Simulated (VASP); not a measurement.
Write the native input for VASP 6.6.1 that does the following.

| Item | Value |
| --- | --- |
| Task | single point |
| Functional | PBE |
| Potentials or basis | VASP PAW PBE potentials, release 64 (B, Si, Ni) |
| Cutoff | 520 eV |
| k mesh | 4 × 4 × 6 |
| Occupations | fermi-dirac, width 0.1 eV |
| Spin | no spin polarisation |
| Dipole correction | no |
| Further INCAR settings | ALGO = Fast; EDIFF = 1e-07; NBANDS = 46 |

The structure of Si2Ni6B lies in POSCAR:

```
Si2Ni6B
1.0
    6.1544910000      0.0000000000      0.0000000000
   -3.0772450000      5.3299500000      0.0000000000
    0.0000000000      0.0000000000      2.9184680000
B Si Ni
1 2 6
Direct
    0.0000000000      0.0000000000      0.5000000000
    0.3333000000      0.6667000000      0.0000000000
    0.6667000000      0.3333000000      0.0000000000
    0.6080000000      0.0000000000      0.5000000000
    0.3920000000      0.3920000000      0.5000000000
    0.0000000000      0.6080000000      0.5000000000
    0.2470000000      0.0000000000      0.0000000000
    0.7530000000      0.7530000000      0.0000000000
    0.0000000000      0.2470000000      0.0000000000
```

One way to write it, as run:

INCAR

```
SYSTEM = Si2Ni6B
ALGO     = Fast           ! electronic algorithm
EDIFF    = 1E-7           ! SCF threshold, eV
ENCUT    = 520            ! plane-wave cutoff, eV
GGA      = PE             ! functional
ISIF     = 2              ! what is computed and relaxed
ISMEAR   = -1             ! smearing method
LASPH    = .TRUE.         ! aspherical terms in the spheres
LCHARG   = .TRUE.         ! write CHGCAR
LELF     = .TRUE.         ! ELF
LREAL    = .FALSE.        ! projectors in reciprocal space
LVHAR    = .TRUE.       
LWAVE    = .FALSE.        ! write WAVECAR
NBANDS   = 46             ! bands
NELM     = 100            ! most SCF steps
PREC     = Accurate       ! precision mode
SIGMA    = 0.1            ! smearing width, eV
```

KPOINTS

```
k-points
0
G
  4 4 6
  0 0 0
```

Potentials or basis: VASP PAW PBE potentials, release 64 (B, Si, Ni).

The run is started by

```sh
$ cat potpaw_PBE.64/B/POTCAR potpaw_PBE.64/Si/POTCAR potpaw_PBE.64/Ni/POTCAR > POTCAR
$ mpirun -np 1 vasp_std > vasp.out
```

Results of the run:

```yaml
Pressure: -5.5 GPa
Largest_force: 0.337 eV/Å
Band_gap_on_the_k_mesh: none (metal or under the smearing width)
```

Wall time 78 s on 1 thread of Intel(R) Xeon(R) 6975P-C (Granite Rapids) (shared host), peak memory 0.28 GiB.
